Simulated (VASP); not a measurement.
# Ba3PbO (Pm-3m) in VASP: a series of runs

The runs below take Ba3PbO through single point, with LDA, BLYP, PBEsol.

Everything below comes from runs of VASP 6.6.1. Logs are shortened: lines on timing, memory, paths and dates and some standing lists are left out, and cuts for length are marked.

## 1. The cell of the first run

It takes space group Pm-3m (No. 221, cubic). The conventional cell has a = 5.459 Å, b = 5.459 Å, c = 5.459 Å, α = 90.00°, β = 90.00°, γ = 90.00°. Within 3.6 Å of Ba (site symmetry 4/mmm) lie 2 O at 2.73 Å. Within 5.1 Å of Pb (site symmetry m-3m) lie 12 Ba at 3.86 Å and 8 O at 4.73 Å. Within 3.6 Å of O (site symmetry m-3m) lie 6 Ba at 2.73 Å.

## 2. Single point, LDA

The input, INCAR:

```
SYSTEM = Ba3PbO
  PREC = Accurate
  ENCUT = 600
  EDIFF = 1E-6
  ISMEAR = 1
  SIGMA = 0.15
  LREAL = .False.
  LASPH = .True.
  NELM = 120
  ALGO = Normal
  ISIF = 2
  LWAVE = .False.
  LCHARG = .True.
  GGA = CA
  LELF = .True.
  LVHAR = .True.
  NBANDS = 33
  GGA_COMPAT = .False.
```

The input, KPOINTS:

```
regular mesh
0
Gamma
  4 4 4
  0 0 0
```

The input, POSCAR:

```
Ba3PbO
1.0
    5.4590000000      0.0000000000      0.0000000000
    0.0000000000      5.4590000000      0.0000000000
    0.0000000000      0.0000000000      5.4590000000
Ba Pb O
3 1 1
Direct
    0.0000000000      0.5000000000      0.5000000000
    0.5000000000      0.0000000000      0.5000000000
    0.5000000000      0.5000000000      0.0000000000
    0.0000000000      0.0000000000      0.0000000000
    0.5000000000      0.5000000000      0.5000000000
```

Potentials or basis: VASP PAW LDA potentials, release 64 (Ba_sv, Pb_d, O).

Launch:

```console
cat potpaw_LDA.64/Ba_sv/POTCAR potpaw_LDA.64/Pb_d/POTCAR potpaw_LDA.64/O/POTCAR > POTCAR
mpirun -np 1 vasp_std > vasp.out
```

OUTCAR:

```text
SYSTEM = Ba3PbO
   PREC = Accurate
   ENCUT = 600
   EDIFF = 1E-6
   ISMEAR = 1
   LREAL = .False.
   LASPH = .True.
   NELM = 120
   ISIF = 2
   GGA = CA

 ion  position               nearest neighbor table
   1  0.000  0.500  0.500-   5 2.73   5 2.73   4 3.86   2 3.86   3 3.86   4 3.86   2 3.86   4 3.86
                             4 3.86   2 3.86   3 3.86   3 3.86   3 3.86   2 3.86
   2  0.500  0.000  0.500-   5 2.73   5 2.73   4 3.86   1 3.86   3 3.86   4 3.86   1 3.86   3 3.86
                             3 3.86   3 3.86   1 3.86   4 3.86   4 3.86   1 3.86
   3  0.500  0.500  0.000-   5 2.73   5 2.73   4 3.86   1 3.86   1 3.86   2 3.86   2 3.86   2 3.86
                             4 3.86   2 3.86   1 3.86   4 3.86   1 3.86   4 3.86
   4  0.000  0.000  0.000-   1 3.86   2 3.86   3 3.86   1 3.86   2 3.86   1 3.86   3 3.86   1 3.86
                             2 3.86   3 3.86   2 3.86   3 3.86
   5  0.500  0.500  0.500-   1 2.73   2 2.73   3 2.73   3 2.73   2 2.73   1 2.73

  LATTYP: Found a simple cubic cell.
 ALAT       =     5.4590000000

  Lattice vectors:

 A1 = (   5.4590000000,   0.0000000000,   0.0000000000)
 A2 = (   0.0000000000,   5.4590000000,   0.0000000000)
 A3 = (   0.0000000000,   0.0000000000,   5.4590000000)

Analysis of symmetry for initial positions (statically):
=====================================================================
 Subroutine PRICEL returns:
 Original cell was already a primitive cell.

 Routine SETGRP: Setting up the symmetry group for a
 simple cubic supercell.

 Subroutine GETGRP returns: Found 48 space group operations
 (whereof 48 operations were pure point group operations)
 out of a pool of 48 trial point group operations.

The static configuration has the point symmetry O_h .

Analysis of symmetry for dynamics (positions and initial velocities):
=====================================================================
 Subroutine PRICEL returns:
 Original cell was already a primitive cell.

 Routine SETGRP: Setting up the symmetry group for a
 simple cubic supercell.

 Subroutine GETGRP returns: Found 48 space group operations
 (whereof 48 operations were pure point group operations)
 out of a pool of 48 trial point group operations.

The dynamic configuration has the point symmetry O_h .

 Subroutine INISYM returns: Found 48 space group operations
 (whereof 48 operations are pure point group operations),
 and found     1 'primitive' translations

----------------------------------------------------------------------------------------

                                     Primitive cell

  volume of cell :     162.6819

  direct lattice vectors                    reciprocal lattice vectors
     5.459000000  0.000000000  0.000000000     0.183183733  0.000000000  0.000000000
     0.000000000  5.459000000  0.000000000     0.000000000  0.183183733  0.000000000
     0.000000000  0.000000000  5.459000000     0.000000000  0.000000000  0.183183733

  length of vectors
     5.459000000  5.459000000  5.459000000     0.183183733  0.183183733  0.183183733

  position of ions in fractional coordinates (direct lattice)
     0.000000000  0.500000000  0.500000000
     0.500000000  0.000000000  0.500000000
     0.500000000  0.500000000  0.000000000
     0.000000000  0.000000000  0.000000000
     0.500000000  0.500000000  0.500000000

  ion indices of the primitive-cell ions
   primitive index   ion index
                 1           1
                 2           2
                 3           3
                 4           4
                 5           5

----------------------------------------------------------------------------------------

 KPOINTS: regular mesh

Automatic generation of k-mesh.
 Grid dimensions read from file:
 generate k-points for:    4    4    4

 Generating k-lattice:

  Cartesian coordinates                     Fractional coordinates (reciprocal lattice)
     0.045795933  0.000000000  0.000000000     0.250000000  0.000000000  0.000000000
     0.000000000  0.045795933  0.000000000     0.000000000  0.250000000  0.000000000
     0.000000000  0.000000000  0.045795933     0.000000000  0.000000000  0.250000000

  Length of vectors
     0.045795933  0.045795933  0.045795933

  Shift w.r.t. Gamma in fractional coordinates (k-lattice)
     0.000000000  0.000000000  0.000000000

 Subroutine IBZKPT returns following result:
 ===========================================

 Found     10 irreducible k-points:

 Following reciprocal coordinates:
            Coordinates               Weight
  0.000000  0.000000  0.000000      1.000000
  0.250000  0.000000  0.000000      6.000000
  0.500000  0.000000  0.000000      3.000000
  0.250000  0.250000  0.000000     12.000000
  0.500000  0.250000  0.000000     12.000000
  0.500000  0.500000  0.000000      3.000000
  0.250000  0.250000  0.250000      8.000000
  0.500000  0.250000  0.250000     12.000000
  0.500000  0.500000  0.250000      6.000000
  0.500000  0.500000  0.500000      1.000000
   k-points           NKPTS =     10   k-points in BZ     NKDIM =     10   number of bands    NBANDS=     33
   number of dos      NEDOS =    301   number of ions     NIONS =      5
   total plane-waves  NPLWV = 110592
   dimension x,y,z NGX =    48 NGY =   48 NGZ =   48
   dimension x,y,z NGXF=    96 NGYF=   96 NGZF=   96
   ions per type =               3   1   1
   NGX,Y,Z   is equivalent  to a cutoff of  14.62, 14.62, 14.62 a.u.
   NGXF,Y,Z  is equivalent  to a cutoff of  29.24, 29.24, 29.24 a.u.
 SYSTEM =  Ba3PbO
   PREC   = accura    normal or accurate (medium, high low for compatibility)
   ISTART =      0    job   : 0-new  1-cont  2-samecut
   ICHARG =      2    charge: 1-file 2-atom 10-const
   ISPIN  =      1    spin polarized calculation?
   LNONCOLLINEAR =      F non collinear calculations
   LSORBIT =      F    spin-orbit coupling
   LASPH  =      T    aspherical Exc in radial PAW
   ENCUT  =  600.0 eV  44.10 Ry    6.64 a.u.  10.90 10.90 10.90*2*pi/ulx,y,z
   NELM   =    120;   NELMIN=  2; NELMDL= -5     # of ELM steps
   EDIFF  = 0.1E-05   stopping-criterion for ELM
   LREAL  =      F    real-space projection
   EDIFFG = 0.1E-04   stopping-criterion for IOM
   NSW    =      0    number of steps for IOM
   IBRION =     -1    ionic relax: 0-MD 1-quasi-New 2-CG
   NFREE  =      0    steps in history (QN), initial steepest desc. (CG)
   ISIF   =      2    stress and relaxation
   ISYM   =      2    0-nonsym 1-usesym 2-fastsym
   POTIM  = 0.5000    time-step for ionic-motion
   TEBEG  =    0.0;   TEEND  =   0.0 temperature during run
   PSTRESS=    0.0 pullay stress
   NELECT =      50.0000    total number of electrons
   NUPDOWN=      -1.0000    fix difference up-down
   EMIN   =  10.00;   EMAX   =-10.00  energy-range for DOS
   EFERMI =   0.00;   METHOD = LEGACY
   ISMEAR =     1;   SIGMA  =   0.15  broadening in eV -4-tet -1-fermi 0-gaus
   EFERMI_NEDOS =   21; number of points for ismear=-14 and -15
   IALGO  =     38    algorithm
   IMIX   =      4    mixing-type and parameters
     AMIX     =   0.40;   BMIX     =  1.00
     AMIX_MAG =   1.60;   BMIX_MAG =  1.00
  volume/ion in A,a.u.               =      32.54       219.57
  Fermi-wavevector in a.u.,A,eV,Ry     =   1.104804  2.087776 16.607148  1.220591
  Thomas-Fermi vector in A             =   2.241282
   LORBIT       =      0    0 simple, 1 ext, 2 COOP (PROOUT), +10 PAW based schemes
   GGA     = CA    functional components
   LHFCALC =     F    Hartree Fock is set to
   AEXX    =    0.0000 exact exchange contribution
   IVDW    =     0    specifies the selected vdW correction
   LEPSILON=     F    determine dielectric tensor
   LRPA    =     F    only Hartree local field effects (RPA)
 non-spin polarized calculation
 Methfessel and Paxton  Order N= 1 SIGMA  =   0.15
  energy-cutoff  :      600.00
  volume of cell :      162.68
 maximum number of plane-waves:      5520
 NGX is ok and might be reduce to    48
   NGX = 21   NGY = 21   NGZ = 21

 number of electron      49.9999996 magnetization

 Free energy of the ion-electron system (eV)
  ---------------------------------------------------
  ext. energy  EPLUGINS =         0.00000000
  ---------------------------------------------------
  free energy    TOTEN  =       -23.92909112 eV

  energy without entropy =      -23.93058008  energy(sigma->0) =      -23.92958744

 E-fermi :   3.6452     XC(G=0):  -9.4173

 val. band max:        3.5200667784   @ k =   0.5000   0.5000   0.5000
 cond. band min:       3.6650081198   @ k =   0.0000   0.0000   0.0000
 fundamental gap:      0.1449413414
 Fermi energy:         3.6452126200

 k-point     1 :       0.0000    0.0000    0.0000
  band No.  band energies     occupation
      1     -24.7392      2.00000
      2     -24.4734      2.00000
      3     -24.4734      2.00000
      4     -13.7743      2.00000
      5     -12.2049      2.00000
      6     -12.2049      2.00000
[... 25 lines left out ...]
     32       6.8293      0.00000
     33       7.1498      0.00000

 k-point     2 :       0.2500    0.0000    0.0000
  band No.  band energies     occupation
      1     -24.7054      2.00000
      2     -24.5059      2.00000
      3     -24.4728      2.00000
      4     -13.9115      2.00000
      5     -12.2115      2.00000
      6     -12.2115      2.00000
[... 25 lines left out ...]
     32       6.5314     -0.00000
     33       7.1997      0.00000
[... 250 lines left out ...]
     32       6.5224     -0.00000
     33       7.3883      0.00000

 k-point    10 :       0.5000    0.5000    0.5000
  band No.  band energies     occupation
      1     -24.5553      2.00000
      2     -24.5553      2.00000
      3     -24.5553      2.00000
      4     -14.5391      2.00000
      5     -12.2042      2.00000
      6     -12.2042      2.00000
[... 25 lines left out ...]
     32       5.7587     -0.00000
     33       7.8787      0.00000

------------------------ aborting loop because EDIFF is reached ----------------------------------------

  FORCE on cell =-STRESS in cart. coord.  units (eV):
  Direction    XX          YY          ZZ          XY          YZ          ZX
  --------------------------------------------------------------------------------------
  -------------------------------------------------------------------------------------
  Total       -1.6723227     -1.6723227     -1.6723227      0.0000000      0.0000000     -0.0000000
  in kB      -16.4699157    -16.4699157    -16.4699157      0.0000000      0.0000000     -0.0000000
  external PRESSURE =     -16.4699157 kB  Pullay stress =       0.0000000 kB

 VOLUME and BASIS-vectors are now :
 -----------------------------------------------------------------------------
  energy-cutoff  :      600.00
  volume of cell :      162.68
      direct lattice vectors                 reciprocal lattice vectors
     5.459000000  0.000000000  0.000000000     0.183183733  0.000000000  0.000000000
     0.000000000  5.459000000  0.000000000     0.000000000  0.183183733  0.000000000
     0.000000000  0.000000000  5.459000000     0.000000000  0.000000000  0.183183733

 POSITION                                       TOTAL-FORCE (eV/Angst)
 -----------------------------------------------------------------------------------
      0.00000      2.72950      2.72950         0.000000      0.000000      0.000000
      2.72950      0.00000      2.72950         0.000000      0.000000      0.000000
      2.72950      2.72950      0.00000         0.000000      0.000000      0.000000
      0.00000      0.00000      0.00000         0.000000      0.000000      0.000000
      2.72950      2.72950      2.72950         0.000000      0.000000      0.000000
 -----------------------------------------------------------------------------------
    total drift:                                0.000000     -0.000000     -0.000000

  FREE ENERGIE OF THE ION-ELECTRON SYSTEM (eV)
  ---------------------------------------------------
  free  energy   TOTEN  =       -23.9290911240 eV

  energy  without entropy=      -23.9305800790  energy(sigma->0) =      -23.92958744
```

Run time: 59 s. Hardware: 1 thread of Intel Xeon (Emerald Rapids), shared host; peak memory 0.29 GiB.

What came out:

- Free energy: -23.9291 eV
- Pressure: -1.6 GPa
- Band gap on the k mesh: zero (filled and empty bands touch)

Levels at points of the mesh, in eV from the Fermi level:
```tsv
k point	band 23	band 24	band 25	band 26	band 27	band 28
(0.00, 0.00, 0.00)	-0.23	-0.23	0.02	0.02	0.02	0.55
(0.50, 0.00, 0.00)	-2.22	-0.64	-0.64	0.40	1.23	2.05
(0.50, 0.50, 0.00)	-1.29	-1.29	-1.17	1.65	1.65	2.18
(0.50, 0.50, 0.50)	-0.13	-0.13	-0.13	0.87	0.87	0.87
```

Caveat: spin-orbit coupling is left out, which moves the levels of the heavy elements.

## 3. Single point, BLYP

The input, INCAR:

```
SYSTEM = Ba3PbO
AGGAC = 1.0 ; AGGAX = 1.0
ALDAC = 0.0 ; ALDAX = 1.0
ALGO = Normal ; EDIFF = 1E-6
ENCUT = 600 ; GGA = B5
GGA_COMPAT = .FALSE. ; ISIF = 2
ISMEAR = 1 ; LASPH = .TRUE.
LCHARG = .FALSE. ; LREAL = .FALSE.
LWAVE = .FALSE. ; NBANDS = 33
NELM = 120 ; PREC = Accurate
SIGMA = 0.15
```

The input, KPOINTS:

```
k-points
0
G
  4 4 4
  0 0 0
```

POSCAR is that of step 2.

Potentials or basis: VASP PAW PBE potentials, release 64 (Ba_sv, Pb_d, O).

Launch:

```console
cat potpaw_PBE.64/Ba_sv/POTCAR potpaw_PBE.64/Pb_d/POTCAR potpaw_PBE.64/O/POTCAR > POTCAR
mpirun -np 1 vasp_std > vasp.out
```

It took 2.6 min on 1 thread of Intel Xeon 8481C, shared host; peak memory 0.35 GiB.

It converged, with:

| Quantity | Value |
| --- | --- |
| Free energy | -18.2647 eV |
| Pressure | 4.1 GPa |
| Band gap on the k mesh | zero (filled and empty bands touch) |

Levels at points of the mesh, in eV from the Fermi level:
```
           k point  band 22  band 23  band 24  band 25  band 26  band 27  band 28  band 29
(0.00, 0.00, 0.00)    -2.83    -0.22    -0.22     0.02     0.02     0.02     0.44     0.44
(0.50, 0.00, 0.00)    -2.94    -2.24    -0.73    -0.73     0.41     1.21     1.98     2.16
(0.50, 0.50, 0.00)    -3.06    -1.34    -1.34    -1.28     1.59     1.59     2.18     2.18
(0.50, 0.50, 0.50)    -4.44    -0.20    -0.20    -0.20     0.88     0.88     0.88     1.97
```

Caveat: the cell stands under pressure; the PAW data sets were made with another functional, which shifts forces and pressure a little; spin-orbit coupling is left out, which moves the levels of the heavy elements.

## 4. Single point, PBEsol

The input, INCAR:

```
ALGO = Normal
EDIFF = 1E-6
ENCUT = 600
GGA = PS
GGA_COMPAT = False
ISIF = 2
ISMEAR = 1
LASPH = True
LCHARG = True
LELF = True
LREAL = False
LVHAR = True
LWAVE = False
NBANDS = 33
NELM = 120
PREC = Accurate
SIGMA = 0.15
```

The input, KPOINTS:

```
k-points
0
Gamma
  4 4 4
```

POSCAR is that of step 3.

Launch:

```console
cat potpaw_PBE.64/Ba_sv/POTCAR potpaw_PBE.64/Pb_d/POTCAR potpaw_PBE.64/O/POTCAR > POTCAR
mpirun -np 1 vasp_std > vasp.out
```

It took 70 s on 1 thread of Intel Xeon (Emerald Rapids), shared host; peak memory 0.35 GiB.

It converged, with:

```
Free energy            : -22.6346 eV
Pressure               : -0.2 GPa
Band gap on the k mesh : zero (filled and empty bands touch)
```

Levels at points of the mesh, in eV from the Fermi level:
| k point | band 23 | band 24 | band 25 | band 26 | band 27 | band 28 |
| --- | --- | --- | --- | --- | --- | --- |
| (0.00, 0.00, 0.00) | -0.26 | -0.26 | 0.02 | 0.02 | 0.02 | 0.50 |
| (0.50, 0.00, 0.00) | -2.27 | -0.68 | -0.68 | 0.42 | 1.18 | 2.05 |
| (0.50, 0.50, 0.00) | -1.34 | -1.34 | -1.21 | 1.65 | 1.65 | 2.18 |
| (0.50, 0.50, 0.50) | -0.19 | -0.19 | -0.19 | 0.86 | 0.86 | 0.86 |

Caveat: the PAW data sets were made with another functional, which shifts forces and pressure a little; spin-orbit coupling is left out, which moves the levels of the heavy elements.

## 5. Overview

```csv
level,potentials or basis,gap on the mesh (eV),pressure (GPa)
LDA,"VASP PAW LDA potentials, release 64 (Ba_sv, Pb_d, O)",none,-1.6
BLYP,"VASP PAW PBE potentials, release 64 (Ba_sv, Pb_d, O)",none,4.1
PBEsol,"VASP PAW PBE potentials, release 64 (Ba_sv, Pb_d, O)",none,-0.2
```

Alike in all rows: task single point; no spin polarisation; cell as given; k mesh 4 × 4 × 4; cutoff (eV) 600; smearing methfessel-paxton 0.15 eV.

Caveats: spin-orbit coupling is left out, which moves the levels of the heavy elements; the PAW data sets were made with another functional, which shifts forces and pressure a little (at least some runs); the cell stands under pressure (at least some runs).

Absolute energies hang on the potentials; compare differences alone.

The gap in the log of VASP goes by the Fermi energy; the results here count the filled bands.